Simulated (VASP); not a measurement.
# ZnFe (P4/mmm) in VASP: notebook

ZnFe is run at these levels: r2SCAN; tasks: single point.

Everything below comes from runs of VASP 6.6.1. Logs are shortened: lines on timing, memory, paths and dates and some standing lists are left out, and cuts for length are marked.

**1. The cell of the first run**

Symmetry: P4/mmm, No. 123, tetragonal system. The conventional cell has a = 2.542 Å, b = 2.542 Å, c = 3.870 Å, α = 90.00°, β = 90.00°, γ = 90.00°. Zn (site symmetry 4/mmm) has 4 Zn at 2.54 Å and 8 Fe at 2.64 Å within 3.4 Å. Fe (site symmetry 4/mmm) has 4 Fe at 2.54 Å and 8 Zn at 2.64 Å within 3.4 Å.

**2. Single point, r2SCAN, collinear spin, ferromagnetic start**

POSCAR

```
ZnFe
1.0
    2.5416021500      0.0000000000      0.0000000000
    0.0000000000      2.5416021500      0.0000000000
    0.0000000000      0.0000000000      3.8701513400
Zn Fe
1 1
Direct
    0.5000000000      0.5000000000      0.5000000000
    0.0000000000      0.0000000000      0.0000000000
```

INCAR.step1

```
SYSTEM = ZnFe
PREC     = Accurate       ! precision mode
ENCUT    = 520            ! plane-wave cutoff, eV
ISMEAR   = -1             ! smearing method
SIGMA    = 0.08           ! smearing width, eV
LREAL    = .FALSE.        ! projectors in reciprocal space
LASPH    = .TRUE.         ! aspherical terms in the spheres
NELM     = 150            ! most SCF steps
ISPIN    = 2              ! spin polarisation
MAGMOM   = 0 3            ! initial moments
LMAXMIX  = 4              ! l up to which the mixer works
NBANDS   = 21             ! bands
GGA      = PE             ! functional
ALGO     = Normal         ! electronic algorithm
EDIFF    = 1E-4           ! SCF threshold, eV
LWAVE    = .TRUE.         ! write WAVECAR
LCHARG   = .FALSE.        ! write CHGCAR
```

INCAR.step2

```
SYSTEM = ZnFe
PREC     = Accurate       ! precision mode
ENCUT    = 520            ! plane-wave cutoff, eV
EDIFF    = 1E-6           ! SCF threshold, eV
ISMEAR   = -1             ! smearing method
SIGMA    = 0.08           ! smearing width, eV
LREAL    = .FALSE.        ! projectors in reciprocal space
LASPH    = .TRUE.         ! aspherical terms in the spheres
NELM     = 150            ! most SCF steps
ALGO     = Normal         ! electronic algorithm
ISIF     = 2              ! what is computed and relaxed
LWAVE    = .FALSE.        ! write WAVECAR
LCHARG   = .TRUE.         ! write CHGCAR
ISPIN    = 2              ! spin polarisation
MAGMOM   = 0 3            ! initial moments
LORBIT   = 11             ! projections on sites
LMAXMIX  = 4              ! l up to which the mixer works
METAGGA  = R2SCAN         ! meta-GGA
LMIXTAU  = .TRUE.       
LELF     = .TRUE.         ! ELF
LVHAR    = .TRUE.       
NBANDS   = 21             ! bands
ISTART   = 1
```

KPOINTS

```
regular mesh
0
G
  11 11 8
  0 0 0
```

Potentials or basis: VASP PAW PBE potentials, release 64 (Zn, Fe).

Run with:

```bash
cat potpaw_PBE.64/Zn/POTCAR potpaw_PBE.64/Fe/POTCAR > POTCAR
cp INCAR.step1 INCAR
mpirun -np 1 vasp_std > vasp.out
cp INCAR.step2 INCAR
mpirun -np 1 vasp_std > vasp.out
```

OUTCAR:

```text
SYSTEM = ZnFe
   PREC = Accurate
   ENCUT = 520
   EDIFF = 1E-6
   ISMEAR = -1
   LREAL = .FALSE.
   LASPH = .TRUE.
   NELM = 150
   ISIF = 2
   ISPIN = 2
   LORBIT = 11
   METAGGA = R2SCAN
   ISTART = 1

 ion  position               nearest neighbor table
   1  0.500  0.500  0.500-   2 2.64   2 2.64   2 2.64   2 2.64   2 2.64   2 2.64   2 2.64   2 2.64

   2  0.000  0.000  0.000-   1 2.64   1 2.64   1 2.64   1 2.64   1 2.64   1 2.64   1 2.64   1 2.64

  LATTYP: Found a simple tetragonal cell.
 ALAT       =     2.5416021500
 C/A-ratio  =     1.5227211466

  Lattice vectors:

 A1 = (   2.5416021500,   0.0000000000,   0.0000000000)
 A2 = (   0.0000000000,   2.5416021500,   0.0000000000)
 A3 = (   0.0000000000,   0.0000000000,   3.8701513400)

Analysis of symmetry for initial positions (statically):
=====================================================================
 Subroutine PRICEL returns:
 Original cell was already a primitive cell.

 Routine SETGRP: Setting up the symmetry group for a
 simple tetragonal supercell.

 Subroutine GETGRP returns: Found 16 space group operations
 (whereof 16 operations were pure point group operations)
 out of a pool of 16 trial point group operations.

The static configuration has the point symmetry D_4h.

Analysis of symmetry for dynamics (positions and initial velocities):
=====================================================================
 Subroutine PRICEL returns:
 Original cell was already a primitive cell.

 Routine SETGRP: Setting up the symmetry group for a
 simple tetragonal supercell.

 Subroutine GETGRP returns: Found 16 space group operations
 (whereof 16 operations were pure point group operations)
 out of a pool of 16 trial point group operations.

The dynamic configuration has the point symmetry D_4h.

Analysis of structural, dynamic, and magnetic symmetry:
=====================================================================
 Subroutine PRICEL returns:
 Original cell was already a primitive cell.

 Routine SETGRP: Setting up the symmetry group for a
 simple tetragonal supercell.

 Subroutine GETGRP returns: Found 16 space group operations
 (whereof 16 operations were pure point group operations)
 out of a pool of 16 trial point group operations.

The overall configuration has the point symmetry D_4h.

 Subroutine INISYM returns: Found 16 space group operations
 (whereof 16 operations are pure point group operations),
 and found     1 'primitive' translations

----------------------------------------------------------------------------------------
[... 116 lines left out ...]
  Thomas-Fermi vector in A             =   2.628689
   LORBIT       =     11    0 simple, 1 ext, 2 COOP (PROOUT), +10 PAW based schemes
   METAGGA = R2SCAN    functional components
   LHFCALC =     F    Hartree Fock is set to
   AEXX    =    0.0000 exact exchange contribution
   IVDW    =     0    specifies the selected vdW correction
   LEPSILON=     F    determine dielectric tensor
   LRPA    =     F    only Hartree local field effects (RPA)
 spin polarized calculation
  energy-cutoff  :      520.00
  volume of cell :       25.00
 maximum number of plane-waves:       686
 NGX is ok and might be reduce to    20
   NGX =  9   NGY =  9   NGZ = 15

 number of electron      19.9999986 magnetization       2.5054542

 Free energy of the ion-electron system (eV)
  ---------------------------------------------------
  ext. energy  EPLUGINS =         0.00000000
  ---------------------------------------------------
  free energy    TOTEN  =       -23.29437852 eV

  energy without entropy =      -23.27422369  energy(sigma->0) =      -23.28430111

 E-fermi :   4.6561     XC(G=0): -13.7494

 val. band max:        4.6541134205   @ k =   0.4545   0.2727   0.0000
 cond. band min:       4.6743794204   @ k =   0.3636   0.2727   0.2500
 fundamental gap:      0.0202659998
 Fermi energy:         4.6560582018

 spin component 1

 k-point     1 :       0.0000    0.0000    0.0000
  band No.  band energies     occupation
      1      -5.8616      1.00000
      2      -3.7876      1.00000
      3      -3.5935      1.00000
      4      -2.6786      1.00000
      5      -2.6786      1.00000
      6      -2.4150      1.00000
[... 565 lines left out ...]
     20      28.7590      0.00000
     21      30.7458      0.00000

 [... further k-points ...]

 spin component 2

 k-point     1 :       0.0000    0.0000    0.0000
  band No.  band energies     occupation
      1      -6.1846      1.00000
      2      -3.8318      1.00000
      3      -3.6320      1.00000
      4      -2.6156      1.00000
      5      -2.6156      1.00000
      6      -2.3866      1.00000
[... 565 lines left out ...]
     20      29.6486      0.00000
     21      31.1327      0.00000

 [... further k-points ...]

------------------------ aborting loop because EDIFF is reached ----------------------------------------

  FORCE on cell =-STRESS in cart. coord.  units (eV):
  Direction    XX          YY          ZZ          XY          YZ          ZX
  --------------------------------------------------------------------------------------
  -------------------------------------------------------------------------------------
  Total        0.0331477      0.0331477      0.1699831      0.0000000     -0.0000000      0.0000000
  in kB        2.1243244      2.1243244     10.8936464      0.0000000     -0.0000000      0.0000000
  external PRESSURE =       5.0474317 kB  Pullay stress =       0.0000000 kB

 VOLUME and BASIS-vectors are now :
 -----------------------------------------------------------------------------
  energy-cutoff  :      520.00
  volume of cell :       25.00
      direct lattice vectors                 reciprocal lattice vectors
     2.541602150  0.000000000  0.000000000     0.393452610  0.000000000  0.000000000
     0.000000000  2.541602150  0.000000000     0.000000000  0.393452610  0.000000000
     0.000000000  0.000000000  3.870151340     0.000000000  0.000000000  0.258387828

 POSITION                                       TOTAL-FORCE (eV/Angst)
 -----------------------------------------------------------------------------------
      1.27080      1.27080      1.93508         0.000000      0.000000      0.000000
      0.00000      0.00000      0.00000         0.000000      0.000000      0.000000
 -----------------------------------------------------------------------------------
    total drift:                               -0.000000      0.000000      0.000000

  FREE ENERGIE OF THE ION-ELECTRON SYSTEM (eV)
  ---------------------------------------------------
  free  energy   TOTEN  =       -23.2943785170 eV

  energy  without entropy=      -23.2742236936  energy(sigma->0) =      -23.28430111

 total charge

# of ion       s       p       d       tot
------------------------------------------
    1        0.623   0.617   9.736  10.976
    2        0.424   0.478   6.186   7.088
--------------------------------------------------
tot          1.046   1.095  15.922  18.063

 magnetization (x)

# of ion       s       p       d       tot
------------------------------------------
    1       -0.027  -0.097   0.014  -0.109
    2        0.021  -0.016   2.693   2.698
--------------------------------------------------
tot         -0.006  -0.112   2.708   2.589
```

Run time: 2.6 min. Hardware: 1 thread of Intel Xeon 6975P-C (Granite Rapids), shared host; peak memory 0.21 GiB.

Results:

| Quantity | Value |
| --- | --- |
| Free energy | -23.2944 eV |
| Pressure | 0.5 GPa |
| Net moment | 2.51 μB per cell |
| Site moments | Zn -0.11; Fe +2.70 μB |
| Valence electrons inside the program's atomic spheres | Zn 10.98; Fe 7.09 |

Stress tensor (GPa, compression positive):
```
0.21 0.00 0.00
0.00 0.21 0.00
0.00 0.00 1.09
```

Caveat: the PAW data sets were made with another functional, which shifts forces and pressure a little.

**3. Single point, r2SCAN, collinear spin, ferromagnetic start (13.13 Å³/atom)**

This run uses another cell than the first one, of 13.13 Å³/atom.

POSCAR

```
ZnFe
1.0
    2.5832751657      0.0000000000      0.0000000000
    0.0000000000      2.5832751657      0.0000000000
    0.0000000000      0.0000000000      3.9336077223
Zn Fe
1 1
Direct
    0.5000000000      0.5000000000      0.5000000000
    0.0000000000      0.0000000000      0.0000000000
```

INCAR.step1

```
SYSTEM = ZnFe
ALGO = Normal ; EDIFF = 1E-4
ENCUT = 520 ; GGA = PE
ISMEAR = -1 ; ISPIN = 2
LASPH = .TRUE. ; LCHARG = .FALSE.
LMAXMIX = 4 ; LREAL = .FALSE.
LWAVE = .TRUE. ; MAGMOM = 0 3
NBANDS = 21 ; NELM = 150
PREC = Accurate ; SIGMA = 0.08
```

INCAR.step2

```
SYSTEM = ZnFe
ALGO = Normal ; EDIFF = 1E-6
ENCUT = 520 ; ISIF = 2
ISMEAR = -1 ; ISPIN = 2
ISTART = 1 ; LASPH = .TRUE.
LCHARG = .FALSE. ; LMAXMIX = 4
LMIXTAU = .TRUE. ; LORBIT = 11
LREAL = .FALSE. ; LWAVE = .FALSE.
MAGMOM = 0 3 ; METAGGA = R2SCAN
NBANDS = 21 ; NELM = 150
PREC = Accurate ; SIGMA = 0.08
```

KPOINTS

```
k-points
0
G
  11 11 8
  0 0 0
```

Potentials or basis: VASP PAW PBE potentials, release 64 (Zn, Fe).

Run with:

```bash
cat potpaw_PBE.64/Zn/POTCAR potpaw_PBE.64/Fe/POTCAR > POTCAR
cp INCAR.step1 INCAR
mpirun -np 1 vasp_std > vasp.out
cp INCAR.step2 INCAR
mpirun -np 1 vasp_std > vasp.out
```

It took 2.5 min on 1 thread of Intel Xeon 6975P-C (Granite Rapids), shared host; peak memory 0.21 GiB.

The run converged. Its results:

```yaml
Free_energy: -23.2733 eV
Pressure: -5.5 GPa
Net_moment: 2.58 μB per cell
Site_moments: Zn -0.11; Fe +2.78 μB
Valence_electrons_inside_the_program's_atomic_spheres: Zn 10.92; Fe 7.00
```

Stress tensor (GPa, compression positive):
```
-5.93  0.00  0.00
 0.00 -5.93  0.00
 0.00  0.00 -4.62
```

Levels at points of the mesh, in eV from the Fermi level:
Spin up:
| k point | band 8 | band 9 | band 10 | band 11 | band 12 | band 13 | band 14 | band 15 |
| --- | --- | --- | --- | --- | --- | --- | --- | --- |
| (0.00, 0.00, 0.00) | -3.93 | -2.48 | -2.48 | -2.20 | -0.44 | 4.58 | 12.77 | 12.77 |
| (0.00, 0.00, 0.50) | -3.98 | -3.35 | -2.65 | -2.65 | -2.21 | 14.46 | 15.22 | 15.41 |
Spin down:
| k point | band 6 | band 7 | band 8 | band 9 | band 10 | band 11 | band 12 | band 13 |
| --- | --- | --- | --- | --- | --- | --- | --- | --- |
| (0.00, 0.00, 0.00) | -6.99 | -1.86 | -1.82 | -0.68 | 1.54 | 1.54 | 2.77 | 5.95 |
| (0.00, 0.00, 0.50) | -6.99 | -6.94 | -1.92 | -0.28 | 1.31 | 1.31 | 2.77 | 14.48 |

Caveat: the cell stands under tension; the PAW data sets were made with another functional, which shifts forces and pressure a little.

**4. Single point, r2SCAN, collinear spin, ferromagnetic start (13.75 Å³/atom)**

This run uses another cell than the first one, of 13.75 Å³/atom.

POSCAR

```
ZnFe
1.0
    2.6236453608      0.0000000000      0.0000000000
    0.0000000000      2.6236453608      0.0000000000
    0.0000000000      0.0000000000      3.9950802721
Zn Fe
1 1
Direct
    0.5000000000      0.5000000000      0.5000000000
    0.0000000000      0.0000000000      0.0000000000
```

INCAR.step1

```
  PREC = Accurate
  ENCUT = 520
  ISMEAR = -1
  SIGMA = 0.08
  LREAL = False
  LASPH = True
  NELM = 150
  ISPIN = 2
  MAGMOM = 0 3
  LMAXMIX = 4
  NBANDS = 21
  GGA = PE
  ALGO = Normal
  EDIFF = 1E-4
  LWAVE = True
  LCHARG = False
```

INCAR.step2

```
  PREC = Accurate
  ENCUT = 520
  EDIFF = 1E-6
  ISMEAR = -1
  SIGMA = 0.08
  LREAL = False
  LASPH = True
  NELM = 150
  ALGO = Normal
  ISIF = 2
  LWAVE = False
  LCHARG = False
  ISPIN = 2
  MAGMOM = 0 3
  LORBIT = 11
  LMAXMIX = 4
  METAGGA = R2SCAN
  LMIXTAU = True
  NBANDS = 21
  ISTART = 1
```

KPOINTS

```
Automatic mesh
0
Gamma
  11 11 8
```

Run with:

```bash
cat potpaw_PBE.64/Zn/POTCAR potpaw_PBE.64/Fe/POTCAR > POTCAR
cp INCAR.step1 INCAR
mpirun -np 1 vasp_std > vasp.out
cp INCAR.step2 INCAR
mpirun -np 1 vasp_std > vasp.out
```

Wall time 2.5 min (1 thread of Intel Xeon 6975P-C (Granite Rapids), shared host); peak memory 0.21 GiB.

The run converged. Its results:

```yaml
Free_energy: -23.2121 eV
Pressure: -9.8 GPa
Net_moment: 2.65 μB per cell
Site_moments: Zn -0.11; Fe +2.87 μB
Valence_electrons_inside_the_program's_atomic_spheres: Zn 10.87; Fe 6.93
```

Stress tensor (GPa, compression positive):
```
-10.19   0.00   0.00
  0.00 -10.19   0.00
  0.00   0.00  -9.14
```

Levels at points of the mesh, in eV from the Fermi level:
Spin up:
```
           k point  band 8  band 9  band 10  band 11  band 12  band 13  band 14  band 15
(0.00, 0.00, 0.00)   -3.90   -2.61    -2.61    -2.34    -0.41     4.21    12.34    12.34
(0.00, 0.00, 0.50)   -3.95   -3.42    -2.76    -2.76    -2.35    14.02    14.66    14.88
```
Spin down:
```tsv
k point	band 7	band 8	band 9	band 10	band 11	band 12
(0.00, 0.00, 0.00)	-1.74	-1.72	-0.66	1.49	1.49	2.72
(0.00, 0.00, 0.50)	-6.76	-1.79	-0.18	1.28	1.28	2.71
```

Caveat: the cell stands under tension; the PAW data sets were made with another functional, which shifts forces and pressure a little.

**5. Single point, r2SCAN, collinear spin, ferromagnetic start (14.75 Å³/atom)**

This run uses another cell than the first one, of 14.75 Å³/atom.

POSCAR

```
ZnFe
1.0
    2.6857664122      0.0000000000      0.0000000000
    0.0000000000      2.6857664122      0.0000000000
    0.0000000000      0.0000000000      4.0896733106
Zn Fe
1 1
Direct
    0.5000000000      0.5000000000      0.5000000000
    0.0000000000      0.0000000000      0.0000000000
```

INCAR.step1

```
  PREC = Accurate
  ENCUT = 520
  ISMEAR = -1
  SIGMA = 0.08
  LREAL = F
  LASPH = T
  NELM = 150
  ISPIN = 2
  MAGMOM = 0 3
  LMAXMIX = 4
  NBANDS = 21
  GGA = PE
  ALGO = Normal
  EDIFF = 1E-4
  LWAVE = T
  LCHARG = F
```

INCAR.step2

```
  PREC = Accurate
  ENCUT = 520
  EDIFF = 1E-6
  ISMEAR = -1
  SIGMA = 0.08
  LREAL = F
  LASPH = T
  NELM = 150
  ALGO = Normal
  ISIF = 2
  LWAVE = F
  LCHARG = F
  ISPIN = 2
  MAGMOM = 0 3
  LORBIT = 11
  LMAXMIX = 4
  METAGGA = R2SCAN
  LMIXTAU = T
  NBANDS = 21
  ISTART = 1
```

KPOINTS

```
regular mesh
0
Gamma
  11 11 8
```

Run with:

```bash
cat potpaw_PBE.64/Zn/POTCAR potpaw_PBE.64/Fe/POTCAR > POTCAR
cp INCAR.step1 INCAR
mpirun -np 1 vasp_std > vasp.out
cp INCAR.step2 INCAR
mpirun -np 1 vasp_std > vasp.out
```

Run time: 2.8 min. Hardware: 1 thread of Intel Xeon 6975P-C (Granite Rapids), shared host; peak memory 0.21 GiB.

The run converged. Its results:

```
Free energy                                           : -23.0572 eV
Pressure                                              : -14.5 GPa
Net moment                                            : 2.77 μB per cell
Site moments                                          : Zn -0.10; Fe +3.00 μB
Valence electrons inside the program's atomic spheres : Zn 10.80; Fe 6.82
```

Stress tensor (GPa, compression positive):
```
-14.62   0.00   0.00
  0.00 -14.62   0.00
  0.00   0.00 -14.25
```

Levels at points of the mesh, in eV from the Fermi level:
Spin up:
```tsv
k point	band 10	band 11	band 12	band 13	band 14	band 15
(0.00, 0.00, 0.00)	-2.81	-2.55	-0.37	3.69	11.73	11.73
(0.00, 0.00, 0.50)	-2.93	-2.93	-2.56	13.37	13.85	14.11
```
Spin down:
```csv
k point,band 7,band 8,band 9,band 10,band 11,band 12
"(0.00, 0.00, 0.00)",-1.58,-1.57,-0.62,1.41,1.41,2.64
"(0.00, 0.00, 0.50)",-6.49,-1.62,-0.04,1.23,1.23,2.63
```

Caveat: the cell stands under tension; the PAW data sets were made with another functional, which shifts forces and pressure a little.

**6. Summary**

```tsv
cell	gap on the mesh (eV)	pressure (GPa)	moment (μB)
a = 2.542, b = 2.542, c = 3.870 Å, 2 atoms	none	0.5	2.51
a = 2.583, b = 2.583, c = 3.934 Å, 2 atoms	none	-5.5	2.58
a = 2.624, b = 2.624, c = 3.995 Å, 2 atoms	none	-9.8	2.65
a = 2.686, b = 2.686, c = 4.090 Å, 2 atoms	none	-14.5	2.77
```

Alike in all rows: task single point; level r2SCAN; potentials or basis VASP PAW PBE potentials, release 64 (Zn, Fe); spin collinear, ferromagnetic start; k mesh 11 × 11 × 8; cutoff (eV) 520; smearing fermi-dirac 0.08 eV.

Caveats: the PAW data sets were made with another functional, which shifts forces and pressure a little; the cell stands under tension (at least some runs).

Total energies depend on the potentials used, so only differences within one code and one set of settings carry meaning.

The gap in the log of VASP goes by the Fermi energy; the results here count the filled bands.